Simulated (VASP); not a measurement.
# La3In: pressure against volume, fitted and tested on a withheld row

System: La3In, 3 La and 1 In in the cell, space group Pm-3m. From the study “La3In: structure and properties in VASP”.

Method: r2SCAN; plane waves and PAW (La, In_d) (VASP 6.6.1). Settings shared by all rows: PAW datasets (La, In_d), PAW release PBE 64, 5×5×5 k-mesh, ENCUT 400 eV, ISMEAR 1, SIGMA 0.2 eV. Spin-orbit coupling is left out, and with elements this heavy it would split and shift bands near the Fermi level. The k-sampling is coarse for a metal, so the Fermi level, pressures and the shape of the cell carry errors. Modes at Γ alone can't show that the crystal is stable at other wave vectors. No search among competing phases was made, and a listed structure need not be the one stable at ambient conditions. All values are for a static lattice at zero temperature.

Each row is one run; the cell is scaled evenly and the fractional positions agree within 0.0002.

The table, with one value held back:

| volume (Å³/atom) | pressure (GPa) |
| --- | --- |
| 30.705 | 2.820 |
| 31.359 | 1.815 |
| 32.012 | 0.888 |
| 32.665 | 0.041 |
| 33.319 | -0.730 |
| 33.972 | ? |
| 34.625 | -2.073 |

Q: Fit the rows given and predict the pressure at volume = 33.972 Å³/atom.

**Law.** The bulk modulus is B = −dP/d ln V, and it changes with volume, so the pressure is fitted as a parabola in u = ln(V/32.665). In symbols, P = c0 + c1 u + c2 u², with pressure in GPa.

**Fit.** Least squares on 6 rows gives c0 = 0.042607, c1 = -40.47 and c2 = 71.5295.

| volume (Å³/atom) | u | computed | fit | computed − fit |
| --- | --- | --- | --- | --- |
| 30.705 | -0.061879 | 2.820 | 2.8207 | -0.0007 |
| 31.359 | -0.040803 | 1.815 | 1.8130 | 0.0020 |
| 32.012 | -0.020193 | 0.888 | 0.8890 | -0.0010 |
| 32.665 | 0 | 0.041 | 0.0426 | -0.0016 |
| 33.319 | 0.019824 | -0.730 | -0.7315 | 0.0015 |
| 34.625 | 0.058272 | -2.073 | -2.0728 | -0.0002 |

At V = 32.665, where u = 0, the slope gives B = −dP/d ln V = 40.5 GPa. The fit crosses zero pressure at u = 0.00105, V = 32.7 Å³/atom.

**Prediction.** At volume = 33.972 Å³/atom, u = 0.039232, so the law predicts -1.4350 GPa. The computed value is -1.442 GPa, 0.0070 below the prediction (0.5 % of it). The row lies between fitted rows, so this is an interpolation. The miss is 5.2 times the rms residual of the fit, 0.0013.

Wall times in the study that this comes from, which may hold more runs than are used here (VASP, SCF, r2SCAN, La3In, 4 atoms, k-mesh 5×5×5, cutoff 400 eV): 7 runs, 14 to 22 s each, on 4 MPI ranks of Intel Xeon 6975P-C (Granite Rapids), shared host.

[Hosts, paths, dates, database ids (printed as entryN), source tags and the programs' standing remarks are cut or masked in the printed files.]

[A measured line is paired with the nearest computed mode of its activity, which favours agreement.]

[In band tables of VASP the shares of atoms and orbitals are scaled to a sum of 1 inside the atoms' spheres.]
